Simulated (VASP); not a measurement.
# BaHg (Pm-3m) in VASP: single point with PBEsol

Aim: the single point of BaHg with PBEsol.

Program: VASP 6.6.1. These are calculated values, not measurements. Logs are shortened: lines on timing, memory, paths and dates and some standing lists are left out, and cuts for length are marked.

## Step 1: The cell of the first run

The structure is cubic, space group Pm-3m (No. 221). Conventional cell: a = 4.179 Å, b = 4.179 Å, c = 4.179 Å, α = 90.00°, β = 90.00°, γ = 90.00°. Ba (site symmetry m-3m) has 8 Hg at 3.62 Å and 6 Ba at 4.18 Å within 4.8 Å. Hg (site symmetry m-3m) has 8 Ba at 3.62 Å and 6 Hg at 4.18 Å within 4.8 Å.

## Step 2: Single point, PBEsol

INCAR reads:

```
SYSTEM = BaHg
ALGO     = Normal         ! electronic algorithm
EDIFF    = 1E-6           ! SCF threshold, eV
ENCUT    = 500            ! plane-wave cutoff, eV
GGA      = PS             ! functional
GGA_COMPAT= .FALSE.      
ISIF     = 2              ! what is computed and relaxed
ISMEAR   = -1             ! smearing method
LASPH    = .TRUE.         ! aspherical terms in the spheres
LCHARG   = .TRUE.         ! write CHGCAR
LELF     = .TRUE.         ! ELF
LREAL    = .FALSE.        ! projectors in reciprocal space
LVHAR    = .TRUE.       
LWAVE    = .FALSE.        ! write WAVECAR
NBANDS   = 18             ! bands
NELM     = 120            ! most SCF steps
PREC     = Accurate       ! precision mode
SIGMA    = 0.0544         ! smearing width, eV
```

KPOINTS reads:

```
k-points
0
G
  8 8 8
  0 0 0
```

POSCAR reads:

```
BaHg
1.0
    4.1787600400      0.0000000000      0.0000000000
    0.0000000000      4.1787600400      0.0000000000
    0.0000000000      0.0000000000      4.1787600400
Ba Hg
1 1
Direct
    0.0000000000      0.0000000000      0.0000000000
    0.5000000000      0.5000000000      0.5000000000
```

Potentials or basis: VASP PAW PBE potentials, release 64 (Ba_sv, Hg).

Launch:

```sh
$ cat potpaw_PBE.64/Ba_sv/POTCAR potpaw_PBE.64/Hg/POTCAR > POTCAR
$ mpirun -np 1 vasp_std > vasp.out
```

OUTCAR:

```text
SYSTEM = BaHg
   EDIFF = 1E-6
   ENCUT = 500
   GGA = PS
   ISIF = 2
   ISMEAR = -1
   LASPH = .TRUE.
   LREAL = .FALSE.
   NELM = 120
   PREC = Accurate

 ion  position               nearest neighbor table
   1  0.000  0.000  0.000-   2 3.62   2 3.62   2 3.62   2 3.62   2 3.62   2 3.62   2 3.62   2 3.62

   2  0.500  0.500  0.500-   1 3.62   1 3.62   1 3.62   1 3.62   1 3.62   1 3.62   1 3.62   1 3.62

  LATTYP: Found a simple cubic cell.
 ALAT       =     4.1787600400

  Lattice vectors:

 A1 = (   4.1787600400,   0.0000000000,   0.0000000000)
 A2 = (   0.0000000000,   4.1787600400,   0.0000000000)
 A3 = (   0.0000000000,   0.0000000000,   4.1787600400)

Analysis of symmetry for initial positions (statically):
=====================================================================
 Subroutine PRICEL returns:
 Original cell was already a primitive cell.

 Routine SETGRP: Setting up the symmetry group for a
 simple cubic supercell.

 Subroutine GETGRP returns: Found 48 space group operations
 (whereof 48 operations were pure point group operations)
 out of a pool of 48 trial point group operations.

The static configuration has the point symmetry O_h .

Analysis of symmetry for dynamics (positions and initial velocities):
=====================================================================
 Subroutine PRICEL returns:
 Original cell was already a primitive cell.

 Routine SETGRP: Setting up the symmetry group for a
 simple cubic supercell.

 Subroutine GETGRP returns: Found 48 space group operations
 (whereof 48 operations were pure point group operations)
 out of a pool of 48 trial point group operations.

The dynamic configuration has the point symmetry O_h .

 Subroutine INISYM returns: Found 48 space group operations
 (whereof 48 operations are pure point group operations),
 and found     1 'primitive' translations

----------------------------------------------------------------------------------------

                                     Primitive cell

  volume of cell :      72.9697

  direct lattice vectors                    reciprocal lattice vectors
     4.178760040  0.000000000  0.000000000     0.239305438  0.000000000  0.000000000
     0.000000000  4.178760040  0.000000000     0.000000000  0.239305438  0.000000000
     0.000000000  0.000000000  4.178760040     0.000000000  0.000000000  0.239305438

  length of vectors
     4.178760040  4.178760040  4.178760040     0.239305438  0.239305438  0.239305438

  position of ions in fractional coordinates (direct lattice)
     0.000000000  0.000000000  0.000000000
     0.500000000  0.500000000  0.500000000

  ion indices of the primitive-cell ions
   primitive index   ion index
                 1           1
                 2           2

----------------------------------------------------------------------------------------

 KPOINTS: k-points

Automatic generation of k-mesh.
 Grid dimensions read from file:
 generate k-points for:    8    8    8

 Generating k-lattice:

  Cartesian coordinates                     Fractional coordinates (reciprocal lattice)
     0.029913180  0.000000000  0.000000000     0.125000000  0.000000000  0.000000000
     0.000000000  0.029913180  0.000000000     0.000000000  0.125000000  0.000000000
     0.000000000  0.000000000  0.029913180     0.000000000  0.000000000  0.125000000

  Length of vectors
     0.029913180  0.029913180  0.029913180

  Shift w.r.t. Gamma in fractional coordinates (k-lattice)
     0.000000000  0.000000000  0.000000000

 Subroutine IBZKPT returns following result:
 ===========================================

 Found     35 irreducible k-points:

 Following reciprocal coordinates:
            Coordinates               Weight
  0.000000  0.000000  0.000000      1.000000
  0.125000  0.000000  0.000000      6.000000
  0.250000  0.000000  0.000000      6.000000
  0.375000  0.000000  0.000000      6.000000
  0.500000  0.000000  0.000000      3.000000
  0.125000  0.125000  0.000000     12.000000
[... 16 lines left out ...]
  0.375000  0.375000  0.125000     24.000000
  0.500000  0.375000  0.125000     24.000000
 [... further k-points ...]
   k-points           NKPTS =     35   k-points in BZ     NKDIM =     35   number of bands    NBANDS=     18
   number of dos      NEDOS =    301   number of ions     NIONS =      2
   total plane-waves  NPLWV =  27000
   dimension x,y,z NGX =    30 NGY =   30 NGZ =   30
   dimension x,y,z NGXF=    60 NGYF=   60 NGZF=   60
   ions per type =               1   1
   NGX,Y,Z   is equivalent  to a cutoff of  11.94, 11.94, 11.94 a.u.
   NGXF,Y,Z  is equivalent  to a cutoff of  23.87, 23.87, 23.87 a.u.
 SYSTEM =  BaHg
   PREC   = accura    normal or accurate (medium, high low for compatibility)
   ISTART =      0    job   : 0-new  1-cont  2-samecut
   ICHARG =      2    charge: 1-file 2-atom 10-const
   ISPIN  =      1    spin polarized calculation?
   LNONCOLLINEAR =      F non collinear calculations
   LSORBIT =      F    spin-orbit coupling
   LASPH  =      T    aspherical Exc in radial PAW
   ENCUT  =  500.0 eV  36.75 Ry    6.06 a.u.   7.62  7.62  7.62*2*pi/ulx,y,z
   NELM   =    120;   NELMIN=  2; NELMDL= -5     # of ELM steps
   EDIFF  = 0.1E-05   stopping-criterion for ELM
   LREAL  =      F    real-space projection
   EDIFFG = 0.1E-04   stopping-criterion for IOM
   NSW    =      0    number of steps for IOM
   IBRION =     -1    ionic relax: 0-MD 1-quasi-New 2-CG
   NFREE  =      0    steps in history (QN), initial steepest desc. (CG)
   ISIF   =      2    stress and relaxation
   ISYM   =      2    0-nonsym 1-usesym 2-fastsym
   POTIM  = 0.5000    time-step for ionic-motion
   TEBEG  =    0.0;   TEEND  =   0.0 temperature during run
   PSTRESS=    0.0 pullay stress
   NELECT =      22.0000    total number of electrons
   NUPDOWN=      -1.0000    fix difference up-down
   EMIN   =  10.00;   EMAX   =-10.00  energy-range for DOS
   EFERMI =   0.00;   METHOD = LEGACY
   ISMEAR =    -1;   SIGMA  =   0.05  broadening in eV -4-tet -1-fermi 0-gaus
   EFERMI_NEDOS =   21; number of points for ismear=-14 and -15
   IALGO  =     38    algorithm
   IMIX   =      4    mixing-type and parameters
     AMIX     =   0.40;   BMIX     =  1.00
     AMIX_MAG =   1.60;   BMIX_MAG =  1.00
  volume/ion in A,a.u.               =      36.48       246.21
  Fermi-wavevector in a.u.,A,eV,Ry     =   1.097745  2.074438 16.395632  1.205045
  Thomas-Fermi vector in A             =   2.234111
   LORBIT       =      0    0 simple, 1 ext, 2 COOP (PROOUT), +10 PAW based schemes
   GGA     = PS    functional components
   LHFCALC =     F    Hartree Fock is set to
   AEXX    =    0.0000 exact exchange contribution
   IVDW    =     0    specifies the selected vdW correction
   LEPSILON=     F    determine dielectric tensor
   LRPA    =     F    only Hartree local field effects (RPA)
 non-spin polarized calculation
  energy-cutoff  :      500.00
  volume of cell :       72.97
 maximum number of plane-waves:      1864
   NGX = 15   NGY = 15   NGZ = 15

 number of electron      22.0000000 magnetization

 Free energy of the ion-electron system (eV)
  ---------------------------------------------------
  ext. energy  EPLUGINS =         0.00000000
  ---------------------------------------------------
  free energy    TOTEN  =        -3.80955616 eV

  energy without entropy =       -3.79365932  energy(sigma->0) =       -3.80160774

 E-fermi :   2.4499     XC(G=0):  -9.2218

 val. band max:        2.4247584926   @ k =   0.2500   0.1250   0.0000
 cond. band min:       2.5277564297   @ k =   0.2500   0.2500   0.1250
 fundamental gap:      0.1029979371
 Fermi energy:         2.4499288447

 k-point     1 :       0.0000    0.0000    0.0000
  band No.  band energies     occupation
      1     -25.9433      2.00000
      2     -10.9444      2.00000
      3     -10.9444      2.00000
      4     -10.9444      2.00000
      5      -4.7117      2.00000
      6      -4.7117      2.00000
[... 10 lines left out ...]
     17       7.2636      0.00000
     18       7.2636      0.00000

 k-point     2 :       0.1250    0.0000    0.0000
  band No.  band energies     occupation
      1     -25.9383      2.00000
      2     -11.0327      2.00000
      3     -10.9394      2.00000
      4     -10.9394      2.00000
      5      -4.7043      2.00000
      6      -4.6719      2.00000
[... 10 lines left out ...]
     17       8.0597      0.00000
     18       8.0597      0.00000

 k-point     3 :       0.2500    0.0000    0.0000
  band No.  band energies     occupation
      1     -25.9263      2.00000
      2     -11.2348      2.00000
      3     -10.9273      2.00000
      4     -10.9273      2.00000
      5      -4.6861      2.00000
      6      -4.5774      2.00000
[... 10 lines left out ...]
     17       9.1905      0.00000
     18       9.1905      0.00000

 k-point     4 :       0.3750    0.0000    0.0000
  band No.  band energies     occupation
      1     -25.9141      2.00000
      2     -11.4235      2.00000
      3     -10.9153      2.00000
      4     -10.9153      2.00000
      5      -4.6679      2.00000
      6      -4.4933      2.00000
[... 375 lines left out ...]
      4     -10.9514      2.00000
      5      -4.6178      2.00000
      6      -4.5816      2.00000
[... 10 lines left out ...]
     17       8.3864      0.00000
     18       9.9330      0.00000

 k-point    23 :       0.3750    0.3750    0.1250
  band No.  band energies     occupation
      1     -25.8822      2.00000
      2     -11.3251      2.00000
      3     -11.3043      2.00000
      4     -10.9386      2.00000
      5      -4.6359      2.00000
      6      -4.5764      2.00000
[... 10 lines left out ...]
     17       8.1559      0.00000
     18       9.2699      0.00000

 k-point    24 :       0.5000    0.3750    0.1250
  band No.  band energies     occupation
      1     -25.8775      2.00000
      2     -11.3799      2.00000
      3     -11.2986      2.00000
      4     -10.9299      2.00000
      5      -4.6509      2.00000
      6      -4.5811      2.00000
[... 10 lines left out ...]
     17       8.3602      0.00000
     18       9.7204      0.00000

 [... further k-points ...]

------------------------ aborting loop because EDIFF is reached ----------------------------------------

  FORCE on cell =-STRESS in cart. coord.  units (eV):
  Direction    XX          YY          ZZ          XY          YZ          ZX
  --------------------------------------------------------------------------------------
  -------------------------------------------------------------------------------------
  Total       -0.5817318     -0.5817318     -0.5817318      0.0000000     -0.0000000     -0.0000000
  in kB      -12.7729473    -12.7729473    -12.7729473      0.0000000     -0.0000000     -0.0000000
  external PRESSURE =     -12.7729473 kB  Pullay stress =       0.0000000 kB

 VOLUME and BASIS-vectors are now :
 -----------------------------------------------------------------------------
  energy-cutoff  :      500.00
  volume of cell :       72.97
      direct lattice vectors                 reciprocal lattice vectors
     4.178760040  0.000000000  0.000000000     0.239305438  0.000000000  0.000000000
     0.000000000  4.178760040  0.000000000     0.000000000  0.239305438  0.000000000
     0.000000000  0.000000000  4.178760040     0.000000000  0.000000000  0.239305438

 POSITION                                       TOTAL-FORCE (eV/Angst)
 -----------------------------------------------------------------------------------
      0.00000      0.00000      0.00000         0.000000      0.000000      0.000000
      2.08938      2.08938      2.08938         0.000000      0.000000      0.000000
 -----------------------------------------------------------------------------------
    total drift:                                0.000000      0.000000      0.000000

  FREE ENERGIE OF THE ION-ELECTRON SYSTEM (eV)
  ---------------------------------------------------
  free  energy   TOTEN  =        -3.8095561621 eV

  energy  without entropy=       -3.7936593165  energy(sigma->0) =       -3.80160774
```

Wall time 22 s (1 thread of Intel Xeon 8481C, shared host); peak memory 0.2 GiB.

Results:

```
Free energy            : -3.8096 eV
Pressure               : -1.3 GPa
Band gap on the k mesh : zero (bands 11 and 12 overlap by 2.06 eV)
```

Caveat: the PAW data sets were made with another functional, which shifts forces and pressure a little; spin-orbit coupling is left out, which moves the levels of the heavy elements.

The gap in the log of VASP goes by the Fermi energy; the results here count the filled bands.